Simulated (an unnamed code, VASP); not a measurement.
# CdCl2 in two plane-wave programs, part 2 of 3

Aim: how closely do two programs agree when they are given the same cell, functional and k mesh? The cell is taken from a series of VASP runs on this material, whose earlier steps may have relaxed, scaled or displaced it; both programs get it as it stands.

VASP 6.6.1 and the unnamed code.

So far: The starting structure; the unnamed code: zone-centre phonons, PBEsol.

## (3) VASP: zone-centre phonons, PBEsol

Level of this step: PBEsol; plane waves and PAW (Cd, Cl) (VASP).

The same cell, functional and mesh now go to VASP, with its own data sets and cutoff.

Lines of VASP's logs that name or quote its potential files are left out.

Contents of INCAR:

```
SYSTEM = CdCl2
PREC = Accurate
ENCUT = 400
EDIFF = 1E-08
NELM = 100
ISMEAR = 0
SIGMA = 0.02
LREAL = .FALSE.
ALGO = Normal
GGA = PS
NBANDS = 19
LORBIT = 11
LWAVE = .FALSE.
LCHARG = .FALSE.
KPAR = 4
IBRION = 8
LEPSILON = .TRUE.
```

Contents of POSCAR:

```
CdCl2
1.0
    4.0770760000      0.0000000000      0.0000000000
    0.0000000000      4.0770760000      0.0000000000
    0.0000000000      0.0000000000      5.3465560000
Cd Cl
1 2
Direct
    0.5000000000      0.5000000000      0.5000000000
    0.0000000000      0.5000000000      0.2354569280
    0.5000000000      0.0000000000      0.7645430720
```

Contents of KPOINTS:

```
Automatic mesh
0
Gamma
10 10 8
0 0 0
```

The projector-augmented-wave data sets are Cd and Cl (PBE family, release 64).

Started as:

```bash
$ mpirun -np 4 vasp_std
```

Log:

```text
[banner, memory and clock lines left out]
running    4 mpi-ranks, on    1 nodes
 distrk:  each k-point on    1 cores,    4 groups
 distr:  one band on    1 cores,    1 groups

 POSCAR found type information on POSCAR CdCl
 POSCAR found :  2 types and       3 ions
|                                                                             |
|               ----> ADVICE to this user running VASP <----                  |
|                                                                             |
|     You enforced a specific xc type in the INCAR file but a different       |
|     [... a line on the potential file left out ...]
|     I HOPE YOU KNOW WHAT YOU ARE DOING!                                     |
|                                                                             |

 LDA part: xc-table for (Slater+PW92), standard interpolation
 POSCAR, INCAR and KPOINTS ok, starting setup
 FFT: planning ... GRIDC
 FFT: planning ... GRID_SOFT
 FFT: planning ... GRID
 WAVECAR not read
 entering main loop
       N       E                     dE             d eps       ncg     rms          rms(c)
DAV:   1     0.158946859455E+03    0.15895E+03   -0.10841E+04  4014   0.983E+02
DAV:   2     0.988972952729E+00   -0.15796E+03   -0.15383E+03  4959   0.262E+02
DAV:   3    -0.873804920629E+01   -0.97270E+01   -0.96988E+01  4659   0.671E+01
DAV:   4    -0.884191801934E+01   -0.10387E+00   -0.10384E+00  4830   0.742E+00
DAV:   5    -0.884355206862E+01   -0.16340E-02   -0.16340E-02  4904   0.899E-01    0.800E+00
DAV:   6    -0.822147096787E+01    0.62208E+00   -0.11093E+00  5083   0.152E+01    0.660E+00
DAV:   7    -0.816610206321E+01    0.55369E-01   -0.40374E-01  4569   0.473E+00    0.322E+00
DAV:   8    -0.816269073337E+01    0.34113E-02   -0.90585E-02  5072   0.352E+00    0.613E-01
DAV:   9    -0.816053423908E+01    0.21565E-02   -0.13554E-02  4592   0.164E+00    0.198E-01
DAV:  10    -0.816095128348E+01   -0.41704E-03   -0.15883E-03  4411   0.292E-01    0.662E-02
DAV:  11    -0.816101227810E+01   -0.60995E-04   -0.65465E-05  5043   0.711E-02    0.335E-02
DAV:  12    -0.816107240911E+01   -0.60131E-04   -0.65424E-05  4278   0.629E-02    0.569E-03
DAV:  13    -0.816107422347E+01   -0.18144E-05   -0.34490E-06  5219   0.187E-02    0.650E-03
DAV:  14    -0.816107518054E+01   -0.95707E-06   -0.11866E-06  4385   0.690E-03    0.341E-03
DAV:  15    -0.816107521676E+01   -0.36220E-07   -0.49756E-08  5273   0.154E-03    0.609E-04
DAV:  16    -0.816107521821E+01   -0.14466E-08   -0.52781E-09  3564   0.487E-04
   1 F= -.81610752E+01 E0= -.81610752E+01  d E =-.571356E-11
 Linear response reoptimize wavefunctions to high precision
DAV:   1    -0.816107522596E+01   -0.77548E-08   -0.12121E-09  3872   0.288E-04
DAV:   2    -0.816107522596E+01   -0.90949E-12   -0.11439E-10  2544   0.889E-05
 Linear response G [H, r] |phi>, progress :
  Direction:   1
       N       E                     dE             d eps       ncg     rms
RMM:   1    -0.104965684002E+03   -0.10497E+03    0.71141E+01  8147   0.831E+01
RMM:   2    -0.100243226225E+03    0.47225E+01   -0.84351E+00  6997   0.193E+01
RMM:   3    -0.100325439341E+03   -0.82213E-01   -0.20651E-01  6747   0.268E+00
RMM:   4    -0.100327703912E+03   -0.22646E-02    0.52915E-05  7073   0.354E-01
RMM:   5    -0.100327990028E+03   -0.28612E-03    0.46057E-04  7254   0.574E-02
RMM:   6    -0.100328034579E+03   -0.44551E-04    0.13243E-04  7421   0.110E-02
RMM:   7    -0.100328045846E+03   -0.11267E-04    0.23305E-05  7492   0.323E-03
RMM:   8    -0.100328047557E+03   -0.17109E-05    0.18834E-06  7241   0.185E-03
RMM:   9    -0.100328047975E+03   -0.41846E-06    0.22142E-06  5334   0.162E-03
RMM:  10    -0.100328048142E+03   -0.16677E-06   -0.10065E-06  4614   0.159E-03
RMM:  11    -0.100328048076E+03    0.65917E-07    0.66700E-05  4473   0.158E-03
RMM:  12    -0.100328048101E+03   -0.24597E-07   -0.14827E-05  4287   0.158E-03
 Linear response G [H, r] |phi>, progress :
  Direction:   2
       N       E                     dE             d eps       ncg     rms
RMM:   1    -0.115264471727E+03   -0.11526E+03   -0.30002E+01  7941   0.816E+01
RMM:   2    -0.110756807782E+03    0.45077E+01   -0.65810E+00  6920   0.183E+01
RMM:   3    -0.110832461358E+03   -0.75654E-01   -0.14303E-01  6740   0.241E+00
RMM:   4    -0.110834963079E+03   -0.25017E-02   -0.37399E-03  7001   0.337E-01
RMM:   5    -0.110834932699E+03    0.30380E-04   -0.23450E-04  7189   0.556E-02
RMM:   6    -0.110834923588E+03    0.91108E-05   -0.44286E-05  7321   0.104E-02
RMM:   7    -0.110834921512E+03    0.20762E-05   -0.20788E-05  7407   0.308E-03
RMM:   8    -0.110834921106E+03    0.40533E-06   -0.23302E-05  7082   0.178E-03
RMM:   9    -0.110834920911E+03    0.19542E-06   -0.18812E-05  5128   0.156E-03
RMM:  10    -0.110834920989E+03   -0.77826E-07   -0.27509E-05  4454   0.154E-03
[...]
RMM:   8    -0.588005808921E+00   -0.95467E-04   -0.16441E-06 16489   0.106E-02    0.256E-03
RMM:   9    -0.588099158479E+00   -0.93350E-04   -0.33311E-07 15106   0.456E-03    0.617E-04
RMM:  10    -0.588115895148E+00   -0.16737E-04   -0.59525E-08 17051   0.161E-03    0.227E-04
RMM:  11    -0.588115212307E+00    0.68284E-06    0.30442E-07 16068   0.416E-04    0.660E-05
RMM:  12    -0.588114635043E+00    0.57726E-06    0.19676E-07 14083   0.227E-04    0.406E-05
[...]
RMM:   7    -0.433045134489E+00   -0.16427E-05   -0.80237E-08 16058   0.164E-03    0.281E-04
RMM:   8    -0.433045184763E+00   -0.50274E-07   -0.12663E-08 16516   0.633E-04    0.187E-04
RMM:   9    -0.433044437123E+00    0.74764E-06   -0.44282E-09 16335   0.290E-04    0.332E-05
RMM:  10    -0.433044431700E+00    0.54223E-08   -0.27350E-09 17558   0.684E-05    0.164E-05
 first order change of Fermi-energy   0.19132E-05
 force on displaced ion       1 direction 1 :  -4.658   0.000   0.000
 Born effective charge ion    1 direction 1 :   2.325   0.000   0.000
 Linear response progress:
  Degree of freedom:   2/  5
       N       E                     dE             d eps       ncg     rms          rms(c)
RMM:   1    -0.439042843596E+00   -0.43904E+00   -0.21243E-01 11867   0.294E+00
RMM:   2    -0.439161561901E+00   -0.11872E-03   -0.27266E-03 10630   0.353E-01    0.180E-01
RMM:   3    -0.438397013247E+00    0.76455E-03   -0.20161E-04 12194   0.793E-02    0.107E-01
RMM:   4    -0.437713823859E+00    0.68319E-03   -0.74424E-05 12389   0.495E-02    0.346E-02
RMM:   5    -0.437473491304E+00    0.24033E-03   -0.22328E-05 11417   0.272E-02    0.808E-03
RMM:   6    -0.437530368153E+00   -0.56877E-04   -0.30907E-06 10721   0.981E-03    0.125E-03
RMM:   7    -0.437531581782E+00   -0.12136E-05   -0.10539E-07 11703   0.209E-03    0.746E-04
RMM:   8    -0.437532821005E+00   -0.12392E-05   -0.10892E-07 10753   0.154E-03    0.176E-04
RMM:   9    -0.437532449827E+00    0.37118E-06   -0.67293E-09 12526   0.261E-04    0.107E-04
RMM:  10    -0.437532705004E+00   -0.25518E-06   -0.22835E-09 11388   0.273E-04    0.376E-05
RMM:  11    -0.437532600899E+00    0.10411E-06   -0.28345E-10 12496   0.769E-05    0.161E-05
RMM:  12    -0.437532626808E+00   -0.25910E-07    0.13289E-09 12121   0.661E-05    0.481E-06
RMM:  13    -0.437532614225E+00    0.12583E-07   -0.23526E-09 12150   0.414E-05    0.266E-06
RMM:  14    -0.437532616363E+00   -0.21379E-08    0.55424E-09 11799   0.378E-05    0.536E-07
 first order change of Fermi-energy  -0.30902E-05
 force on displaced ion       1 direction 3 :   0.000   0.000  -7.522
 Born effective charge ion    1 direction 3 :   0.000   0.000   1.645
 Linear response progress:
  Degree of freedom:   3/  5
       N       E                     dE             d eps       ncg     rms          rms(c)
RMM:   1    -0.194999136882E+00   -0.19500E+00    0.41843E-02 21325   0.240E+00
RMM:   2    -0.194474861835E+00    0.52428E-03   -0.29640E-03 15195   0.358E-01    0.186E-01
RMM:   3    -0.194929383737E+00   -0.45452E-03   -0.22693E-04 14948   0.818E-02    0.100E-01
RMM:   4    -0.195357045769E+00   -0.42766E-03   -0.14612E-04 15099   0.556E-02    0.188E-02
RMM:   5    -0.195231467596E+00    0.12558E-03   -0.11152E-05 15915   0.172E-02    0.402E-03
RMM:   6    -0.195249226691E+00   -0.17759E-04   -0.25384E-07 16653   0.278E-03    0.255E-03
RMM:   7    -0.195268034821E+00   -0.18808E-04   -0.25005E-07 14709   0.221E-03    0.456E-04
RMM:   8    -0.195266042035E+00    0.19928E-05   -0.94793E-09 16899   0.495E-04    0.251E-04
RMM:   9    -0.195263233702E+00    0.28083E-05   -0.14443E-08 15374   0.358E-04    0.509E-05
RMM:  10    -0.195263928913E+00   -0.69521E-06   -0.54509E-09 17066   0.125E-04    0.368E-05
RMM:  11    -0.195264366019E+00   -0.43711E-06    0.37195E-08 15093   0.915E-05    0.985E-06
RMM:  12    -0.195264209117E+00    0.15690E-06    0.29778E-08 17070   0.548E-05    0.198E-06
RMM:  13    -0.195264193705E+00    0.15412E-07   -0.29320E-08 16409   0.462E-05    0.180E-06
RMM:  14    -0.195264197202E+00   -0.34975E-08   -0.30098E-08 13773   0.429E-05    0.384E-07
 first order change of Fermi-energy   0.79003E-05
 force on displaced ion       2 direction 1 :  -5.983   0.000  -0.000
 Born effective charge ion    2 direction 1 :  -1.771   0.000  -0.000
 Linear response progress:
  Degree of freedom:   4/  5
       N       E                     dE             d eps       ncg     rms          rms(c)
RMM:   1    -0.196517891830E+00   -0.19652E+00   -0.12469E-02 20275   0.224E+00
RMM:   2    -0.195034551853E+00    0.14833E-02   -0.25822E-03 15255   0.328E-01    0.564E-02
RMM:   3    -0.195124167920E+00   -0.89616E-04   -0.45708E-05 15654   0.459E-02    0.326E-02
RMM:   4    -0.195311207129E+00   -0.18704E-03   -0.15682E-05 16198   0.244E-02    0.636E-03
RMM:   5    -0.195338384791E+00   -0.27178E-04   -0.44434E-07 16495   0.403E-03    0.292E-03
RMM:   6    -0.195339784447E+00   -0.13997E-05   -0.17105E-07 16310   0.228E-03    0.395E-04
RMM:   7    -0.195338602183E+00    0.11823E-05   -0.23376E-08 16636   0.607E-04    0.179E-04
RMM:   8    -0.195338510991E+00    0.91192E-07   -0.14565E-08 15709   0.293E-04    0.730E-05
RMM:   9    -0.195338534904E+00   -0.23912E-07   -0.15916E-08 16766   0.985E-05    0.189E-05
RMM:  10    -0.195338576527E+00   -0.41623E-07   -0.42332E-08 16982   0.678E-05    0.829E-06
RMM:  11    -0.195338603169E+00   -0.26642E-07    0.89632E-09 16765   0.570E-05    0.955E-07
RMM:  12    -0.195338598456E+00    0.47135E-08   -0.23026E-09 13939   0.502E-05    0.515E-07
 first order change of Fermi-energy   0.17703E-03
 force on displaced ion       2 direction 2 :   0.000  -0.369  -0.000
 Born effective charge ion    2 direction 2 :   0.000  -0.554  -0.000
 Linear response progress:
  Degree of freedom:   5/  5
       N       E                     dE             d eps       ncg     rms          rms(c)
RMM:   1    -0.205692328705E+00   -0.20569E+00    0.13732E-02 15081   0.233E+00
RMM:   2    -0.204291365073E+00    0.14010E-02   -0.23933E-03 10793   0.331E-01    0.183E-01
RMM:   3    -0.204490182174E+00   -0.19882E-03   -0.12189E-04 11396   0.560E-02    0.102E-01
RMM:   4    -0.204710015837E+00   -0.21983E-03   -0.66865E-05 11597   0.332E-02    0.210E-02
RMM:   5    -0.204696091295E+00    0.13925E-04   -0.39348E-06 11706   0.990E-03    0.694E-03
RMM:   6    -0.204671574344E+00    0.24517E-04   -0.77095E-07 10903   0.331E-03    0.244E-03
RMM:   7    -0.204673875199E+00   -0.23009E-05   -0.34770E-07 11333   0.134E-03    0.432E-04
RMM:   8    -0.204676048686E+00   -0.21735E-05   -0.64494E-08 10573   0.742E-04    0.187E-04
RMM:   9    -0.204675303828E+00    0.74486E-06   -0.23794E-08 11433   0.319E-04    0.644E-05
RMM:  10    -0.204675310598E+00   -0.67699E-08   -0.27265E-09 11561   0.138E-04    0.168E-05
 first order change of Fermi-energy   0.72997E+01
 force on displaced ion       2 direction 3 :   0.000   0.000  -4.701
 Born effective charge ion    2 direction 3 :   0.000   0.000  -0.823
 Born effective charges drift removed
 Linear response finished
```

OUTCAR, selected parts (step 3):

```text
ion  position               nearest neighbor table
   1  0.500  0.500  0.500-   2 2.48   3 2.48   3 2.48   2 2.48
   2  0.000  0.500  0.235-   1 2.48   1 2.48
   3  0.500  0.000  0.765-   1 2.48   1 2.48

  LATTYP: Found a simple tetragonal cell.
 ALAT       =     4.0770760000
 C/A-ratio  =     1.3113702075

 Subroutine GETGRP returns: Found  8 space group operations
 (whereof  8 operations were pure point group operations)

The static configuration has the point symmetry D_2d.

 Found    105 irreducible k-points:

   k-points           NKPTS =    105   k-points in BZ     NKDIM =    105   number of bands    NBANDS=     19

   dimension x,y,z NGX =    28 NGY =   28 NGZ =   36
   dimension x,y,z NGXF=    56 NGYF=   56 NGZF=   72

   ENCUT  =  400.0 eV  29.40 Ry    5.42 a.u.   6.65  6.65  8.72*2*pi/ulx,y,z

   NELECT =      26.0000    total number of electrons

 k-points in reciprocal lattice and weights: Automatic mesh
   0.00000000  0.00000000  0.00000000       0.001
   0.10000000  0.00000000  0.00000000       0.005
   0.20000000  0.00000000  0.00000000       0.005
   0.30000000  0.00000000  0.00000000       0.005
   0.40000000  0.00000000  0.00000000       0.005
   0.50000000  0.00000000  0.00000000       0.003
   0.10000000  0.10000000  0.00000000       0.005
   0.20000000  0.10000000  0.00000000       0.010
   0.30000000  0.10000000  0.00000000       0.010
[...]
0.50000000  0.40000000  0.50000000       0.005
   0.50000000  0.50000000  0.50000000       0.001

 average (electrostatic) potential at core
       1 -40.8301       2 -95.1571       3 -95.1571

  Total       -0.3739970     -0.3739970     -0.1138376      0.0000000      0.0000000      0.0000000
  in kB       -6.7422821     -6.7422821     -2.0522230      0.0000000      0.0000000      0.0000000
  external PRESSURE =      -5.1789291 kB  Pullay stress =       0.0000000 kB

  energy-cutoff  :      400.00
  volume of cell :       88.87
      direct lattice vectors                 reciprocal lattice vectors
     4.077076000  0.000000000  0.000000000     0.245273819  0.000000000  0.000000000
     0.000000000  4.077076000  0.000000000     0.000000000  0.245273819  0.000000000
     0.000000000  0.000000000  5.346556000     0.000000000  0.000000000  0.187036290

 POSITION                                       TOTAL-FORCE (eV/Angst)
 -----------------------------------------------------------------------------------
      2.03854      2.03854      2.67328         0.000000     -0.000000      0.000000
      0.00000      2.03854      1.25888         0.000000      0.000000     -0.000280
      2.03854      0.00000      4.08767        -0.000000      0.000000      0.000280
 -----------------------------------------------------------------------------------
    total drift:                                0.000000      0.000000      0.000000

 MACROSCOPIC STATIC DIELECTRIC TENSOR (including local field effects in DFT)
 ------------------------------------------------------
           3.206376     0.000000     0.000000
           0.000000     3.206376     0.000000
           0.000000     0.000000     2.874528
 ------------------------------------------------------

 PIEZOELECTRIC TENSOR (including local field effects)  for field in x, y, z        (C/m^2)
          XX          YY          ZZ          XY          YZ          ZX
  --------------------------------------------------------------------------------
  x     0.00000     0.00000     0.00000     0.00000     0.00000     0.28233
  y     0.00000    -0.00000    -0.00000     0.00000    -0.28233     0.00000
  z     0.17403    -0.17403     0.00000     0.00000     0.00000     0.00000

 BORN EFFECTIVE CHARGES (including local field effects) (in |e|, cummulative output)
 ---------------------------------------------------------------------------------
 ion    1
    1     2.32537     0.00000     0.00000
    2     0.00000     2.32537     0.00000
    3     0.00000     0.00000     1.64267
 ion    2
    1    -1.77113     0.00000     0.00000
    2     0.00000    -0.55423     0.00000
    3     0.00000     0.00000    -0.82134
 ion    3
    1    -0.55423     0.00000     0.00000
    2     0.00000    -1.77113    -0.00000
    3     0.00000     0.00000    -0.82134

 Eigenvectors and eigenvalues of the dynamical matrix
 ----------------------------------------------------

   1 f  =    7.188476 THz    45.166528 2PiTHz  239.781754 cm-1    29.729135 meV
             X         Y         Z           dx          dy          dz
      2.038538  2.038538  2.673278     0.401577   -0.165694    0.000000
      0.000000  2.038538  1.258884    -0.825730   -0.044107   -0.000000
      2.038538  0.000000  4.087672     0.106899    0.340703   -0.000000

   2 f  =    7.188476 THz    45.166528 2PiTHz  239.781754 cm-1    29.729135 meV
             X         Y         Z           dx          dy          dz
      2.038538  2.038538  2.673278     0.165694    0.401577   -0.000000
      0.000000  2.038538  1.258884    -0.340703    0.106899    0.000000
      2.038538  0.000000  4.087672     0.044107   -0.825730   -0.000000

   3 f  =    6.492065 THz    40.790848 2PiTHz  216.551984 cm-1    26.849012 meV
             X         Y         Z           dx          dy          dz
      2.038538  2.038538  2.673278     0.000000   -0.000000   -0.622917
      0.000000  2.038538  1.258884    -0.000000   -0.000000    0.553161
      2.038538  0.000000  4.087672    -0.000000    0.000000    0.553161

   4 f  =    6.246330 THz    39.246846 2PiTHz  208.355128 cm-1    25.832732 meV
             X         Y         Z           dx          dy          dz
      2.038538  2.038538  2.673278     0.000000   -0.000000    0.000000
      0.000000  2.038538  1.258884    -0.000000   -0.000000    0.707107
      2.038538  0.000000  4.087672    -0.000000    0.000000   -0.707107

   5 f  =    1.498657 THz     9.416341 2PiTHz   49.989822 cm-1     6.197945 meV
             X         Y         Z           dx          dy          dz
      2.038538  2.038538  2.673278    -0.010066    0.409999   -0.000000
      0.000000  2.038538  1.258884    -0.002009   -0.908076   -0.000000
      2.038538  0.000000  4.087672     0.022295    0.081835   -0.000000

   6 f  =    1.498657 THz     9.416341 2PiTHz   49.989822 cm-1     6.197945 meV
             X         Y         Z           dx          dy          dz
      2.038538  2.038538  2.673278     0.409999    0.010066    0.000000
      0.000000  2.038538  1.258884     0.081835   -0.022295    0.000000
      2.038538  0.000000  4.087672    -0.908076    0.002009    0.000000

   7 f/i=    0.008202 THz     0.051532 2PiTHz    0.273575 cm-1     0.033919 meV
             X         Y         Z           dx          dy          dz
      2.038538  2.038538  2.673278     0.000000    0.000000   -0.782288
      0.000000  2.038538  1.258884     0.000000    0.000000   -0.440469
      2.038538  0.000000  4.087672     0.000000    0.000000   -0.440469

   8 f/i=    0.064757 THz     0.406882 2PiTHz    2.160071 cm-1     0.267815 meV
             X         Y         Z           dx          dy          dz
      2.038538  2.038538  2.673278    -0.653984    0.464096    0.000000
      0.000000  2.038538  1.258884    -0.360484    0.232595    0.000000
      2.038538  0.000000  4.087672    -0.327763    0.255815    0.000000

   9 f/i=    0.064757 THz     0.406882 2PiTHz    2.160071 cm-1     0.267815 meV
             X         Y         Z           dx          dy          dz
      2.038538  2.038538  2.673278    -0.464096   -0.653984   -0.000000
      0.000000  2.038538  1.258884    -0.255815   -0.327763   -0.000000
      2.038538  0.000000  4.087672    -0.232595   -0.360484   -0.000000

 MACROSCOPIC STATIC DIELECTRIC TENSOR IONIC CONTRIBUTION
 ------------------------------------------------------
           6.386632     0.000000    -0.000000
           0.000000     6.386632    -0.000000
          -0.000000    -0.000000     0.731665
 ------------------------------------------------------

 ELASTIC MODULI CONTR FROM IONIC RELAXATION (kBar)
 Direction    XX          YY          ZZ          XY          YZ          ZX
 --------------------------------------------------------------------------------
 XX        -440.6411    -28.3768   -286.8562      0.0000      0.0000     -0.0000
 YY         -28.3768   -440.6411   -286.8562      0.0000      0.0000      0.0000
 ZZ        -286.8562   -286.8562   -350.8885      0.0000      0.0000     -0.0000
 XY           0.0000      0.0000      0.0000      0.0000      0.0000      0.0000
 YZ           0.0000      0.0000      0.0000      0.0000   -240.5642      0.0000
 ZX          -0.0000      0.0000     -0.0000      0.0000      0.0000   -262.6600
 --------------------------------------------------------------------------------

 PIEZOELECTRIC TENSOR IONIC CONTR  for field in x, y, z        (C/m^2)
          XX          YY          ZZ          XY          YZ          ZX
  --------------------------------------------------------------------------------
  x     0.00000    -0.00000     0.00000     0.00000     0.00000    -0.42165
  y     0.00000     0.00000     0.00000     0.00000     0.57244    -0.00000
  z    -0.36543     0.36543    -0.00000     0.00000     0.00000    -0.00000
```

Energies printed during the response cycles are not total energies of the cell.

(Continued in part 3 of 3.)

[Lines on the potential files, build, host, timing and source positions are cut from VASP's logs without a mark.]

[Logs are printed without paths, hosts, clocks, repeated set-up lines and the standing remarks that a program may print on its own settings, such as how far it seeks lower states.]

[Hosts, paths, dates, database ids (printed as entryN), source tags and the programs' standing remarks are cut or masked in the printed files.]
